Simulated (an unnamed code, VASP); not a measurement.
# Cross-check of Zn2CdPbSe4 between VASP and the unnamed code

Wanted: the spread between two codes on one cell, functional and k mesh. The cell is invented: As first built, before any earlier steps moved the atoms (in the runner's words): it takes the ZnCdSe2 structure with some of its atoms replaced by other elements, volume scaled by an estimate. It may not be a known or stable phase. The cell is taken from a series of VASP runs on this material, whose earlier steps may have relaxed, scaled or displaced it; both programs get it as it stands.

Main program and level: unnamed code; plane waves, with VASP 6.6.1 beside it; relaxation of cell and atoms at PBE.

## 1. Starting point

It takes space group P-4m2 (No. 115, tetragonal). Conventional cell: a = 4.255 Å, b = 4.255 Å, c = 12.689 Å, α = 90.00°, β = 90.00°, γ = 90.00°. Pb has 4 Se at 2.96 Å nearest. Nearest to Cd lie 4 Se at 2.67 Å. Se has 2 Zn at 2.52 Å and 2 Pb at 2.96 Å nearest. Nearest to Se lie 2 Zn at 2.51 Å and 2 Cd at 2.67 Å. Nearest to Zn lie 4 Se at 2.51 to 2.52 Å. As first built, before any earlier steps moved the atoms (in the runner's words): sites of the ZnCdSe2 structure (space group 115) filled with other elements, volume scaled by an estimate. Farther neighbours and most contacts between anions are not listed.

## 2. The unnamed code: relaxation of cell and atoms, PBE

The unnamed code runs on its default PAW (the set named soft_2) files.

The relaxed volume is the usual yardstick between codes: its relative difference is about their pressure difference at one cell divided by the bulk modulus.

Contents of input.yaml:

```yaml
crystal:
  lattice:
    - [4.2551733556, 0.0, 0.0]
    - [0.0, 4.2551733556, 0.0]
    - [0.0, 0.0, 12.688721609]
  atoms:
    - { symbol: Pb, position: [0.0, 0.0, 0.0] }
    - { symbol: Cd, position: [0.0, 0.0, 0.5] }
    - { symbol: Se, position: [0.0, 0.5, 0.8382985083] }
    - { symbol: Se, position: [0.0, 0.5, 0.3726033265] }
    - { symbol: Se, position: [0.5, 0.0, 0.6273966735] }
    - { symbol: Se, position: [0.5, 0.0, 0.1617014917] }
    - { symbol: Zn, position: [0.5, 0.5, 0.7326001105] }
    - { symbol: Zn, position: [0.5, 0.5, 0.2673998895] }
hamiltonian:
  xc: pbe
  pseudopotentials: { kind: paw }
kpoints:
  mp_grid: { grid: [5, 5, 2] }
scf:
  occupations: { method: fermi_dirac, width: 0.05 }
relax:
  f_tol: 0.01
  max_steps: 60
  cell: { stress_tol: 0.05 }
output:
  forces: true
  stress: true
  write_density: true
  write_potential: true
  elf: true
  volumetric_format: npy
```

Run with:

```console
$ dft run input.yaml --threads 4 --pin off --max-ram 9216MiB --backend cpu --events-out ev --progress --plain --runs-dir out
```

Numbers of over 12 decimals in the logs are rounded to 6 here.

Log:

```text
Engine: dft, aarch64-unknown-linux-gnu
Pseudopotentials: kind: paw
Pseudopotential: Pb, paw, valence charge 14, recommended cutoff 420 eV (normal), Pb.paw
Pseudopotential: Cd, paw, valence charge 20, recommended cutoff 420 eV (normal), Cd.paw
Pseudopotential: Se, paw, valence charge 16, recommended cutoff 420 eV (normal), Se.paw
Pseudopotential: Zn, paw, valence charge 12, recommended cutoff 420 eV (normal), Zn.paw
Functional definition: PBE
  parameter kappa = 0.804
  parameter beta = 0.066725
  exchange = pbe_x(kappa = kappa, mu = beta*pi^2/3)
  correlation = pbe_c(beta = beta)
Crystal: 8 atoms, lattice volume = 229.748 Å³
Basis set: ecut = 420 eV, 4483 PW (Γ), exchange–correlation on 60×60×180 points (8 copies of the dense FFT grid, shifted against one another)
Bands: 74, of which v1, the nominal top of the filled ones, is band 61 counted from 1 (60 counted from 0)
Symmetry: 8 space group operations
Space group: P-4m2 (ITA 115), of the structure as read, at distance tolerance 6.1e-5 Å
k-points: 12 of 50
Non-local potential: Pb, projectors of the file, l = 0: 2, l = 1: 2, l = 2: 2, l = 3: 2
Non-local potential: Cd, projectors of the file, l = 0: 3, l = 1: 2, l = 2: 2, l = 3: 1
Non-local potential: Se, projectors of the file, l = 0: 2, l = 1: 2, l = 2: 3, l = 3: 1
Non-local potential: Zn, projectors of the file, l = 0: 2, l = 1: 2, l = 2: 3, l = 3: 1
PAW form: soft (Blöchl's): semilocal exchange-correlation on the pseudo side does not see the compensation charge
PAW one-centre angular grid: Pb, 590 points (default); XC on 64 Gauss nodes
PAW one-centre angular grid: Cd, 590 points (default); XC on 64 Gauss nodes
PAW one-centre angular grid: Se, 590 points (default); XC on 64 Gauss nodes
PAW one-centre angular grid: Zn, 590 points (default); XC on 64 Gauss nodes
Initial density: superposition of atomic densities (neutral atoms: chi_scale 0, normalization atom), corrected by the library's trained network
Initial wavefunctions: pseudopotential atomic-orbital guess
Functional: x = pbe(κ = 0.804, μ = 0.219515), c = pbe(β = 0.066725)
SCF iter   1: F=—  HF=-48679.715739 eV  |F-HF|=—  |Δ(HF+E_count)|=         —  Δρ=1.85e-3  dr2=7.19e-2  ethr=1.77e-3  ⟨swp⟩=6.6  Hψ=3303  notcnv=0  defer=6
preconditioner: auto → Resta (q_TF=auto, 2.455 Å⁻¹)  ε∞=4.1  [insulator: Δε(μ)=1.009 eV  Ē_g=11.957 eV  σ=0.050 eV  W_gap=1.00  n_scr=56 (ndim 8)  ℏωp=21.1 eV  f_vac=0.169  D(μ)=0.00/eV (n_scr^D=0)  ε∞_Penn≈4.1]
SCF iter   2: F=—  HF=-48679.706887 eV  |F-HF|=—  |Δ(HF+E_count)|=   8.85e-3  Δρ=8.55e-4  dr2=4.33e-3  ethr=5.89e-5  ⟨swp⟩=1.4  Hψ=1047  notcnv=0  defer=57
SCF iter   3: F=—  HF=-48679.706484 eV  |F-HF|=—  |Δ(HF+E_count)|=   4.03e-4  Δρ=3.86e-4  dr2=6.69e-4  ethr=3.55e-6  ⟨swp⟩=2.0  Hψ=1120  notcnv=0  defer=57
SCF iter   4: F=—  HF=-48679.706578 eV  |F-HF|=—  |Δ(HF+E_count)|=   9.36e-5  Δρ=1.80e-4  dr2=8.49e-5  ethr=5.48e-7  ⟨swp⟩=2.0  Hψ=1188  notcnv=0  defer=57
SCF iter   5: F=—  HF=-48679.706532 eV  |F-HF|=—  |Δ(HF+E_count)|=   4.59e-5  Δρ=1.23e-4  dr2=3.09e-5  ethr=6.96e-8  ⟨swp⟩=2.0  Hψ=1500  notcnv=0  defer=57
SCF iter   6: F=—  HF=-48679.706532 eV  |F-HF|=—  |Δ(HF+E_count)|=   2.13e-8  Δρ=3.38e-5  dr2=4.57e-6  ethr=2.53e-8  ⟨swp⟩=2.0  Hψ=1098  notcnv=0  defer=57
SCF iter   7: F=—  HF=-48679.706537 eV  |F-HF|=—  |Δ(HF+E_count)|=   4.37e-6  Δρ=1.36e-5  dr2=7.43e-7  ethr=3.75e-9  ⟨swp⟩=2.0  Hψ=1501  notcnv=0  defer=57
SCF iter   8: F=-48679.706538 eV  HF=-48679.706538 eV  |F-HF|=1.68e-7  |Δ(HF+E_count)|=   1.35e-6  Δρ=4.81e-6  dr2=8.16e-8  ethr=8.20e-11  ⟨swp⟩=6.1  Hψ=5769  notcnv=0
SCF 1 converged in 8 iterations: F = -48679.706538 eV  dr2 = 8.16e-8
  greatest PAW one-centre occupation: 1.000 electrons in one spin orbital (limit 2), on the Cd atom at site 1 (counted from 0), in its partial waves of l = 0
relax step   1: F+E_penalty+E_count = -48679.70653802 eV  Δ(F+E_penalty+E_count) = +0.000e0 eV  max|allowed force component| = 1.589e-2 eV/Å  Δτ_max = 0.0000 Å  P = +0.090 GPa  Ω = 229.748 Å³  (8 SCF iters, dr2 threshold 1.00e-7 eV, accepted)
[...]
relax step   2: F+E_penalty+E_count = -48679.70652268 eV  Δ(F+E_penalty+E_count) = +1.534e-5 eV  max|allowed force component| = 2.095e-2 eV/Å  Δτ_max = 0.0072 Å  P = -0.023 GPa  Ω = 230.304 Å³  energy of the carried Pulay correction = -1.175e-4 eV  (7 SCF iters, dr2 threshold 2.17e-8 eV, accepted)
[...]
relax step   3: F+E_penalty+E_count = -48679.70666050 eV  Δ(F+E_penalty+E_count) = -1.378e-4 eV  max|allowed force component| = 4.041e-4 eV/Å  Δτ_max = 0.0042 Å  P = -0.002 GPa  Ω = 230.223 Å³  energy of the carried Pulay correction = -1.003e-4 eV  (6 SCF iters, dr2 threshold 2.74e-8 eV, accepted)
[...]
relax step   4: F+E_penalty+E_count = -48679.70673118 eV  Δ(F+E_penalty+E_count) = -7.068e-5 eV  max|allowed force component| = 4.156e-4 eV/Å  Δτ_max = 0.0000 Å  P = -0.002 GPa  Ω = 230.223 Å³  stress off target by 9.81e-3 GPa  SCF on the basis re-selected at this cell (its energy is not comparable with the rows above)  (6 SCF iters)
basis re-selected at this cell: Δ(F+E_penalty+E_count) = -7.068e-5 eV, ΔP = -0.000 GPa vs the last step (what re-selecting the basis moved, of the pressure what is left beyond the Pulay correction that the steps carried, after the strain that the cell walked since its last selection, with what the two solves' SCF thresholds leave and, on support functions, any second-order correction that the steps lacked; it is no m [...]
SCF converged after 6 iterations
Free energy (F): -48679.706731 eV
Harris-Foulkes:  -48679.706731 eV  (|F-HF|=2.91e-11)
Internal energy: -48679.706726 eV  (E = F + TS)
E sigma→0 (E₀):  -48679.706728 eV
Entropy (-TS):   -0.000006 eV (-0.001 meV/atom)
Fermi energy:    6.882605 eV
--- Per-component energies (eV) ---
  E_band       = -2229.013328
  E_kinetic    = 1526.098367
  E_local      = -20901.288688  (includes V_loc(G=0)·N_el)
  E_nonlocal   = -770.222621
  E_hartree    = 9778.558456
  E_xc         = -1086.980715
  E_vxc        = -848.008032  (∫ρ·V_xc dr)
  E_paw        = -25789.709802  (= ΣΔE_a)
  E_vpaw       = -792.705971  (= ΣTr[D̂ρ^β])
  E_aug_tail   = -0.003016  (compensation charges beyond the density's cutoff)
  E_ewald      = -11436.158707
  E_smearing   = -0.000006  (= −TS)
  E_closure    = 0.000000  (closes the sum)
  Σ components = -48679.706731   (vs F -48679.706731, Δ=0.00e0)
--- Forces (eV/Å), atoms counted from 1 ---
  atom   1  Pb     0.00000000    -0.00000000    -0.00000000
  atom   2  Cd    -0.00000000     0.00000000     0.00000000
  atom   3  Se    -0.00000000     0.00000000     0.00027743
  atom   4  Se     0.00000000    -0.00000000     0.00002960
  atom   5  Se     0.00000000    -0.00000000    -0.00002960
  atom   6  Se    -0.00000000     0.00000000    -0.00027743
  atom   7  Zn    -0.00000000     0.00000000    -0.00041560
  atom   8  Zn    -0.00000000     0.00000000     0.00041560
  max |Σ_I F_I| component: 5.89e-16 eV/Å
--- Stress (GPa, compression-positive) ---
        0.001481       0.000000       0.000000
        0.000000       0.001481      -0.000000
        0.000000      -0.000000      -0.009808
  P = ⅓ Tr σ = -0.0023 GPa (-0.023 kbar)
--- Band table (eV; the first three rows and the last of 12) ---
  k-point 0: bands = [... 57 lower, 5.1547, 5.4056, 5.8687, 5.8687, 8.0577, 8.3389, 9.1330, 9.4702, ... 9 higher]
  k-point 1: bands = [... 57 lower, 5.4424, 5.6591, 5.6591, 6.3164, 7.3329, 8.7983, 8.9490, 9.3775, ... 9 higher]
  k-point 2: bands = [... 57 lower, 5.1989, 5.2293, 5.7747, 6.2801, 8.3030, 8.6479, 8.7791, 9.6247, ... 9 higher]
  k-point 11: bands = [... 57 lower, 4.2469, 4.3101, 4.4249, 6.0225, 8.0338, 8.0798, 9.8437, 9.8562, ... 9 higher]
--- Relaxed structure (3 steps of the walk, 3 accepted, 1 SCFs on fresh bases) ---
  F+E_penalty+E_count = -48679.70673118 eV   max|allowed force component| = 4.156e-4 eV/Å   (the final SCF, on the basis selected at the relaxed cell)
  cell:  # Å, volume = 230.2226 Å³
    - [4.259241, 0.0, 0]
    - [0.0, 4.259241, 0.0]
    - [0, 0.0, 12.690639]
  atoms:
    - { symbol: Pb, position: [0, 0.0, 0] }
    - { symbol: Cd, position: [0, 0.0, 0.5] }
    - { symbol: Se, position: [0, 0.5, 0.838061] }
    - { symbol: Se, position: [0, 0.5, 0.372844] }
    - { symbol: Se, position: [0.5, 0.0, 0.627156] }
    - { symbol: Se, position: [0.5, 0.0, 0.161939] }
    - { symbol: Zn, position: [0.5, 0.5, 0.732465] }
    - { symbol: Zn, position: [0.5, 0.5, 0.267535] }
```

Wall time 39 s (4 threads of Arm Neoverse N1, shared host); peak memory 0.81 GiB.

## 3. VASP: relaxation of cell and atoms, PBE

The same cell, functional, mesh and smearing now go to VASP, with its own data sets and cutoff.

Lines of VASP's logs that name or quote its potential files are left out.

Contents of INCAR:

```
SYSTEM = Zn2CdPbSe4
PREC = Accurate
ENCUT = 400
EDIFF = 1E-06
NELM = 100
ISMEAR = -1
SIGMA = 0.05
LREAL = .FALSE.
ALGO = Normal
GGA = PE
LORBIT = 11
LWAVE = .FALSE.
LCHARG = .FALSE.
KPAR = 4
IBRION = 2
NSW = 60
ISIF = 3
EDIFFG = -0.01
```

Contents of POSCAR:

```
Zn2CdPbSe4
1.0
    4.2551733556      0.0000000000      0.0000000000
    0.0000000000      4.2551733556      0.0000000000
    0.0000000000      0.0000000000     12.6887216090
Pb Cd Se Zn
1 1 4 2
Direct
    0.0000000000      0.0000000000      0.0000000000
    0.0000000000      0.0000000000      0.5000000000
    0.0000000000      0.5000000000      0.8382985083
    0.0000000000      0.5000000000      0.3726033265
    0.5000000000      0.0000000000      0.6273966735
    0.5000000000      0.0000000000      0.1617014917
    0.5000000000      0.5000000000      0.7326001105
    0.5000000000      0.5000000000      0.2673998895
```

Contents of KPOINTS:

```
Automatic mesh
0
Gamma
5 5 2
0 0 0
```

The projector-augmented-wave data sets are Pb_d, Cd, Se and Zn (PBE family, release 64).

Run with:

```console
$ mpirun -np 4 vasp_std
```

Log:

```text
[banner, memory and clock lines left out]
running    4 mpi-ranks, on    1 nodes
 distrk:  each k-point on    1 cores,    4 groups
 distr:  one band on    1 cores,    1 groups

 POSCAR found type information on POSCAR PbCdSeZn
 POSCAR found :  4 types and       8 ions
 LDA part: xc-table for (Slater+PW92), standard interpolation
 POSCAR, INCAR and KPOINTS ok, starting setup
 FFT: planning ... GRIDC
 FFT: planning ... GRID_SOFT
 FFT: planning ... GRID
 WAVECAR not read
 entering main loop
       N       E                     dE             d eps       ncg     rms          rms(c)
DAV:   1     0.579812604557E+03    0.57981E+03   -0.28715E+04  1056   0.142E+03
DAV:   2     0.445096900357E+02   -0.53530E+03   -0.52216E+03  1080   0.381E+02
DAV:   3    -0.232669662602E+02   -0.67777E+02   -0.66247E+02  1280   0.143E+02
DAV:   4    -0.263938091746E+02   -0.31268E+01   -0.31105E+01  1176   0.313E+01
DAV:   5    -0.264973095653E+02   -0.10350E+00   -0.10339E+00  1384   0.617E+00    0.885E+00
DAV:   6    -0.249959710919E+02    0.15013E+01   -0.32944E+00  1612   0.247E+01    0.667E+00
DAV:   7    -0.249751284233E+02    0.20843E-01   -0.19906E+00  1160   0.624E+00    0.282E+00
DAV:   8    -0.249687679813E+02    0.63604E-02   -0.16812E-01  1184   0.336E+00    0.603E-01
DAV:   9    -0.249695684515E+02   -0.80047E-03   -0.17108E-02  1228   0.127E+00    0.217E-01
DAV:  10    -0.249705664989E+02   -0.99805E-03   -0.25669E-03  1204   0.301E-01    0.105E-01
DAV:  11    -0.249711438637E+02   -0.57736E-03   -0.57419E-04  1172   0.168E-01    0.384E-02
DAV:  12    -0.249712731877E+02   -0.12932E-03   -0.22463E-04  1236   0.136E-01    0.115E-02
DAV:  13    -0.249712804603E+02   -0.72726E-05   -0.30033E-05  1264   0.478E-02    0.590E-03
DAV:  14    -0.249712871885E+02   -0.67282E-05   -0.15130E-05  1160   0.154E-02    0.282E-03
DAV:  15    -0.249712872367E+02   -0.48235E-07   -0.17620E-06   936   0.121E-02
   1 F= -.24971287E+02 E0= -.24971284E+02  d E =-.249713E+02
 curvature:   0.00 expect dE= 0.000E+00 dE for cont linesearch  0.000E+00
 trial: gam= 0.00000 g(F)=  0.684E-05 g(S)=  0.513E-04 ort = 0.000E+00 (trialstep = 0.100E+01)
 search vector abs. value=  0.581E-04
 reached required accuracy - stopping structural energy minimisation
```

[end of part 1 of 2]

[Lines on the potential files, build, host, timing and source positions are cut from VASP's logs without a mark.]

[Logs are printed without paths, hosts, clocks, repeated set-up lines and the standing remarks that a program may print on its own settings, such as how far it seeks lower states.]

[Hosts, paths, dates, database ids (printed as entryN), source tags and the programs' standing remarks are cut or masked in the printed files.]
